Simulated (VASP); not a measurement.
# YbB2 (P6/mmm) in VASP: single point with PBEsol

Aim: the single point of YbB2 with PBEsol.

Program: VASP 6.6.1. These are calculated values, not measurements. Logs are shortened: lines on timing, memory, paths and dates and some standing lists are left out, and cuts for length are marked.

## 1. The cell of the first run

The structure is hexagonal, space group P6/mmm (No. 191). Conventional cell: a = 3.250 Å, b = 3.250 Å, c = 3.732 Å, α = 90.00°, β = 90.00°, γ = 120.00°. Yb (site symmetry 6/mmm) has 12 B at 2.65 Å and 6 Yb at 3.25 Å within 3.5 Å. B (site symmetry -6m2) has 3 B at 1.88 Å within 2.5 Å.

## 2. Single point, PBEsol

Input file INCAR:

```
SYSTEM = YbB2
ALGO     = Normal         ! electronic algorithm
EDIFF    = 1E-7           ! SCF threshold, eV
ENCUT    = 520            ! plane-wave cutoff, eV
GGA      = PS             ! functional
ISIF     = 2              ! what is computed and relaxed
ISMEAR   = -1             ! smearing method
LASPH    = .TRUE.         ! aspherical terms in the spheres
LCHARG   = .FALSE.        ! write CHGCAR
LREAL    = .FALSE.        ! projectors in reciprocal space
LWAVE    = .FALSE.        ! write WAVECAR
NBANDS   = 22             ! bands
NELM     = 80             ! most SCF steps
PREC     = Accurate       ! precision mode
SIGMA    = 0.1            ! smearing width, eV
```

Input file KPOINTS:

```
k-points
0
G
  7 7 6
  0 0 0
```

Input file POSCAR:

```
YbB2
1.0
    3.2503000000      0.0000000000      0.0000000000
   -1.6252000000      2.8148000000      0.0000000000
    0.0000000000      0.0000000000      3.7315000000
Yb B
1 2
Direct
    0.0000000000      0.0000000000      0.0000000000
    0.3333333333      0.6666666667      0.5000000000
    0.6666666667      0.3333333333      0.5000000000
```

Potentials or basis: VASP PAW PBE potentials, release 64 (Yb, B).

Started as:

```
$ cat potpaw_PBE.64/Yb/POTCAR potpaw_PBE.64/B/POTCAR > POTCAR
$ mpirun -np 1 vasp_std > vasp.out
```

OUTCAR:

```text
SYSTEM = YbB2
   EDIFF = 1E-7
   ENCUT = 520
   GGA = PS
   ISIF = 2
   ISMEAR = -1
   LASPH = .TRUE.
   LREAL = .FALSE.
   NELM = 80
   PREC = Accurate

 ion  position               nearest neighbor table
   1  0.000  0.000  0.000-   2 2.65   2 2.65   3 2.65   3 2.65   3 2.65   3 2.65   2 2.65   2 2.65
                             2 2.65   3 2.65   2 2.65   3 2.65
   2  0.333  0.667  0.500-   3 1.88   3 1.88   3 1.88   1 2.65   1 2.65   1 2.65   1 2.65   1 2.65
                             1 2.65
   3  0.667  0.333  0.500-   2 1.88   2 1.88   2 1.88   1 2.65   1 2.65   1 2.65   1 2.65   1 2.65
                             1 2.65

  LATTYP: Found a base centered orthorhombic cell.
 ALAT       =     3.2502383066
 B/A-ratio  =     1.7320904886
 C/A-ratio  =     1.1480696638

  Lattice vectors:

 A1 = (   3.2503000000,   0.0000000000,   0.0000000000)
 A2 = (  -1.6252000000,   2.8148000000,   0.0000000000)
 A3 = (   0.0000000000,   0.0000000000,   3.7315000000)

Analysis of symmetry for initial positions (statically):
=====================================================================
 Subroutine PRICEL returns:
 Original cell was already a primitive cell.

 Routine SETGRP: Setting up the symmetry group for a
 base centered orthorhombic supercell.

 Subroutine GETGRP returns: Found  8 space group operations
 (whereof  8 operations were pure point group operations)
 out of a pool of  8 trial point group operations.

The static configuration has the point symmetry D_2h.

Analysis of symmetry for dynamics (positions and initial velocities):
=====================================================================
 Subroutine PRICEL returns:
 Original cell was already a primitive cell.

 Routine SETGRP: Setting up the symmetry group for a
 base centered orthorhombic supercell.

 Subroutine GETGRP returns: Found  8 space group operations
 (whereof  8 operations were pure point group operations)
 out of a pool of  8 trial point group operations.

The dynamic configuration has the point symmetry D_2h.

 Subroutine INISYM returns: Found  8 space group operations
 (whereof  8 operations are pure point group operations),
 and found     1 'primitive' translations

----------------------------------------------------------------------------------------

                                     Primitive cell

  volume of cell :      34.1393

  direct lattice vectors                    reciprocal lattice vectors
     3.250300000  0.000000000  0.000000000     0.307663908  0.177637979  0.000000000
    -1.625200000  2.814800000  0.000000000     0.000000000  0.355265028  0.000000000
     0.000000000  0.000000000  3.731500000     0.000000000  0.000000000  0.267988744

  length of vectors
     3.250300000  3.250288307  3.731500000     0.355263750  0.355265028  0.267988744

  position of ions in fractional coordinates (direct lattice)
     0.000000000  0.000000000  0.000000000
     0.333333333  0.666666667  0.500000000
     0.666666667  0.333333333  0.500000000

  ion indices of the primitive-cell ions
   primitive index   ion index
                 1           1
                 2           2
                 3           3

----------------------------------------------------------------------------------------

 KPOINTS: k-points

Automatic generation of k-mesh.
 Grid dimensions read from file:
 generate k-points for:    7    7    6

 Generating k-lattice:

  Cartesian coordinates                     Fractional coordinates (reciprocal lattice)
     0.043951987  0.025376854  0.000000000     0.142857143  0.000000000  0.000000000
     0.000000000  0.050752147  0.000000000     0.000000000  0.142857143  0.000000000
     0.000000000  0.000000000  0.044664791     0.000000000  0.000000000  0.166666667

  Length of vectors
     0.050751964  0.050752147  0.044664791

  Shift w.r.t. Gamma in fractional coordinates (k-lattice)
     0.000000000  0.000000000  0.000000000

 Subroutine IBZKPT returns following result:
 ===========================================

 Found     64 irreducible k-points:

 Following reciprocal coordinates:
            Coordinates               Weight
  0.000000  0.000000  0.000000      1.000000
  0.142857  0.000000  0.000000      4.000000
  0.285714  0.000000  0.000000      4.000000
  0.428571 -0.000000  0.000000      4.000000
  0.142857  0.142857  0.000000      2.000000
  0.285714  0.142857  0.000000      4.000000
[... 16 lines left out ...]
  0.428571  0.142857  0.166667      8.000000
 -0.428571  0.142857  0.166667      8.000000
 [... further k-points ...]
   k-points           NKPTS =     64   k-points in BZ     NKDIM =     64   number of bands    NBANDS=     22
   number of dos      NEDOS =    301   number of ions     NIONS =      3
   total plane-waves  NPLWV =  16128
   dimension x,y,z NGX =    24 NGY =   24 NGZ =   28
   dimension x,y,z NGXF=    48 NGYF=   48 NGZF=   56
   ions per type =               1   2
   NGX,Y,Z   is equivalent  to a cutoff of  12.28, 12.28, 12.47 a.u.
   NGXF,Y,Z  is equivalent  to a cutoff of  24.55, 24.55, 24.95 a.u.
 SYSTEM =  YbB2
   PREC   = accura    normal or accurate (medium, high low for compatibility)
   ISTART =      0    job   : 0-new  1-cont  2-samecut
   ICHARG =      2    charge: 1-file 2-atom 10-const
   ISPIN  =      1    spin polarized calculation?
   LNONCOLLINEAR =      F non collinear calculations
   LSORBIT =      F    spin-orbit coupling
   LASPH  =      T    aspherical Exc in radial PAW
   ENCUT  =  520.0 eV  38.22 Ry    6.18 a.u.   6.04  6.04  6.94*2*pi/ulx,y,z
   NELM   =     80;   NELMIN=  2; NELMDL= -5     # of ELM steps
   EDIFF  = 0.1E-06   stopping-criterion for ELM
   LREAL  =      F    real-space projection
   EDIFFG = 0.1E-05   stopping-criterion for IOM
   NSW    =      0    number of steps for IOM
   IBRION =     -1    ionic relax: 0-MD 1-quasi-New 2-CG
   NFREE  =      0    steps in history (QN), initial steepest desc. (CG)
   ISIF   =      2    stress and relaxation
   ISYM   =      2    0-nonsym 1-usesym 2-fastsym
   POTIM  = 0.5000    time-step for ionic-motion
   TEBEG  =    0.0;   TEEND  =   0.0 temperature during run
   PSTRESS=    0.0 pullay stress
   NELECT =      30.0000    total number of electrons
   NUPDOWN=      -1.0000    fix difference up-down
   EMIN   =  10.00;   EMAX   =-10.00  energy-range for DOS
   EFERMI =   0.00;   METHOD = LEGACY
   ISMEAR =    -1;   SIGMA  =   0.10  broadening in eV -4-tet -1-fermi 0-gaus
   EFERMI_NEDOS =   21; number of points for ismear=-14 and -15
   IALGO  =     38    algorithm
   IMIX   =      4    mixing-type and parameters
     AMIX     =   0.40;   BMIX     =  1.00
     AMIX_MAG =   1.60;   BMIX_MAG =  1.00
  volume/ion in A,a.u.               =      11.38        76.79
  Fermi-wavevector in a.u.,A,eV,Ry     =   1.568064  2.963211 33.454339  2.458825
  Thomas-Fermi vector in A             =   2.670151
   LORBIT       =      0    0 simple, 1 ext, 2 COOP (PROOUT), +10 PAW based schemes
   GGA     = PS    functional components
   LHFCALC =     F    Hartree Fock is set to
   AEXX    =    0.0000 exact exchange contribution
   IVDW    =     0    specifies the selected vdW correction
   LEPSILON=     F    determine dielectric tensor
   LRPA    =     F    only Hartree local field effects (RPA)
 non-spin polarized calculation
  energy-cutoff  :      520.00
  volume of cell :       34.14
 maximum number of plane-waves:       940
   NGX = 13   NGY = 13   NGZ = 13

 number of electron      29.9999996 magnetization

 Free energy of the ion-electron system (eV)
  ---------------------------------------------------
  ext. energy  EPLUGINS =         0.00000000
  ---------------------------------------------------
  free energy    TOTEN  =       -19.44078816 eV

  energy without entropy =      -19.30265539  energy(sigma->0) =      -19.37172177

 E-fermi :   3.9699     XC(G=0): -12.4427

 val. band max:        3.9477296012   @ k =  -0.4286   0.4286   0.0000
 cond. band min:       3.9729591186   @ k =   0.4286  -0.0000   0.1667
 fundamental gap:      0.0252295174
 Fermi energy:         3.9698753541

 k-point     1 :       0.0000    0.0000    0.0000
  band No.  band energies     occupation
      1     -46.9081      2.00000
      2     -19.1231      2.00000
      3     -18.7275      2.00000
      4     -18.7274      2.00000
      5      -7.1102      2.00000
      6       2.4664      2.00000
[... 14 lines left out ...]
     21      10.7609      0.00000
     22      11.3597      0.00000

 k-point     2 :       0.1429    0.0000    0.0000
  band No.  band energies     occupation
      1     -46.8960      2.00000
      2     -19.0885      2.00000
      3     -18.9244      2.00000
      4     -18.7694      2.00000
      5      -6.6995      2.00000
      6       2.1225      2.00000
[... 14 lines left out ...]
     21      11.2740      0.00000
     22      11.9359      0.00000

 k-point     3 :       0.2857    0.0000    0.0000
  band No.  band energies     occupation
      1     -46.8686      2.00000
      2     -19.3385      2.00000
      3     -19.0097      2.00000
      4     -18.8620      2.00000
      5      -5.5949      2.00000
      6       0.0366      2.00000
[... 14 lines left out ...]
     21      11.2875      0.00000
     22      14.2878      0.00000

 k-point     4 :       0.4286   -0.0000    0.0000
  band No.  band energies     occupation
      1     -46.8466      2.00000
      2     -19.6470      2.00000
      3     -18.9455      2.00000
      4     -18.9349      2.00000
      5      -4.0147      2.00000
      6      -2.0818      2.00000
[... 14 lines left out ...]
     21      12.6649      0.00000
     22      14.7202      0.00000

 k-point     5 :       0.1429    0.1429    0.0000
  band No.  band energies     occupation
      1     -46.8762      2.00000
      2     -19.2003      2.00000
      3     -19.0317      2.00000
      4     -18.8655      2.00000
      5      -5.9419      2.00000
      6       0.8575      2.00000
[... 14 lines left out ...]
     21      12.5480      0.00000
     22      12.6235      0.00000

 k-point     6 :       0.2857    0.1429    0.0000
  band No.  band energies     occupation
      1     -46.8515      2.00000
      2     -19.5040      2.00000
      3     -19.0044      2.00000
      4     -18.9599      2.00000
      5      -4.5966      2.00000
      6      -0.9099      2.00000
[... 14 lines left out ...]
     21      13.1140      0.00000
     22      14.8591      0.00000

 k-point     7 :       0.4286    0.1429    0.0000
  band No.  band energies     occupation
      1     -46.8405      2.00000
      2     -19.6316      2.00000
      3     -19.0670      2.00000
      4     -18.9276      2.00000
      5      -2.8905      2.00000
      6      -2.8136      2.00000
[... 324 lines left out ...]
      6      -2.1134      2.00000
[... 14 lines left out ...]
     21      12.8967      0.00000
     22      14.2552      0.00000

 k-point    21 :       0.1429    0.1429    0.1667
  band No.  band energies     occupation
      1     -46.8747      2.00000
      2     -19.1935      2.00000
      3     -19.1006      2.00000
      4     -18.8591      2.00000
      5      -5.6674      2.00000
      6       0.8877      2.00000
[... 14 lines left out ...]
     21      11.7828      0.00000
     22      12.8070      0.00000

 k-point    22 :       0.2857    0.1429    0.1667
  band No.  band energies     occupation
      1     -46.8501      2.00000
      2     -19.4920      2.00000
      3     -19.0239      2.00000
      4     -18.9963      2.00000
      5      -4.4666      2.00000
      6      -0.9716      2.00000
[... 14 lines left out ...]
     21      13.3369      0.00000
     22      13.9390      0.00000

 k-point    23 :       0.4286    0.1429    0.1667
  band No.  band energies     occupation
      1     -46.8390      2.00000
      2     -19.6183      2.00000
      3     -19.0586      2.00000
      4     -18.9881      2.00000
      5      -3.1038      2.00000
      6      -2.6140      2.00000
[... 14 lines left out ...]
     21      13.9684      0.00000
     22      14.8628      0.00000

 k-point    24 :      -0.4286    0.1429    0.1667
  band No.  band energies     occupation
      1     -46.8501      2.00000
      2     -19.4919      2.00000
      3     -19.0239      2.00000
      4     -18.9963      2.00000
      5      -4.4667      2.00000
      6      -0.9715      2.00000
[... 14 lines left out ...]
     21      13.3372      0.00000
     22      13.9391      0.00000

 [... further k-points ...]

------------------------ aborting loop because EDIFF is reached ----------------------------------------

  FORCE on cell =-STRESS in cart. coord.  units (eV):
  Direction    XX          YY          ZZ          XY          YZ          ZX
  --------------------------------------------------------------------------------------
  -------------------------------------------------------------------------------------
  Total       -0.8973191     -0.8965919      0.6392685      0.0006223      0.0000000      0.0000000
  in kB      -42.1117289    -42.0776010     30.0012581      0.0292046      0.0000000      0.0000000
  external PRESSURE =     -18.0626906 kB  Pullay stress =       0.0000000 kB

 VOLUME and BASIS-vectors are now :
 -----------------------------------------------------------------------------
  energy-cutoff  :      520.00
  volume of cell :       34.14
      direct lattice vectors                 reciprocal lattice vectors
     3.250300000  0.000000000  0.000000000     0.307663908  0.177637979  0.000000000
    -1.625200000  2.814800000  0.000000000     0.000000000  0.355265028  0.000000000
     0.000000000  0.000000000  3.731500000     0.000000000  0.000000000  0.267988744

 POSITION                                       TOTAL-FORCE (eV/Angst)
 -----------------------------------------------------------------------------------
      0.00000      0.00000      0.00000         0.000000      0.000000      0.000000
     -0.00003      1.87653      1.86575        -0.000054      0.000031     -0.000000
      1.62513      0.93827      1.86575         0.000054     -0.000031      0.000000
 -----------------------------------------------------------------------------------
    total drift:                               -0.000000      0.000000     -0.000000

  FREE ENERGIE OF THE ION-ELECTRON SYSTEM (eV)
  ---------------------------------------------------
  free  energy   TOTEN  =       -19.4407881582 eV

  energy  without entropy=      -19.3026553860  energy(sigma->0) =      -19.37172177
```

Wall time 5.8 min (1 thread of AMD EPYC 7R13, shared host); peak memory 0.16 GiB.

What came out:

| Item | Value |
| --- | --- |
| Free energy | -19.4408 eV |
| Pressure | -1.8 GPa |
| Band gap on the k mesh | zero (band 15 reaches 4.95 eV, above the bottom of band 16 at 3.60 eV) |

Stress tensor (GPa, compression positive):
```
-4.21  0.00  0.00
 0.00 -4.21  0.00
 0.00  0.00  3.00
```

Levels at points of the mesh, in eV from the Fermi level:
| k point | band 12 | band 13 | band 14 | band 15 | band 16 | band 17 | band 18 | band 19 |
| --- | --- | --- | --- | --- | --- | --- | --- | --- |
| (0.00, 0.00, 0.00) | -0.52 | -0.52 | -0.42 | -0.28 | 0.08 | 6.21 | 6.67 | 6.67 |
| (0.00, 0.00, 0.50) | -0.43 | -0.42 | 0.98 | 0.98 | 3.27 | 3.27 | 4.05 | 4.05 |

Caveat: the PAW data sets were made with another functional, which shifts forces and pressure a little; spin-orbit coupling is left out, which moves the levels of the heavy elements; without U or exact exchange the f levels are misplaced, which can shift volumes.
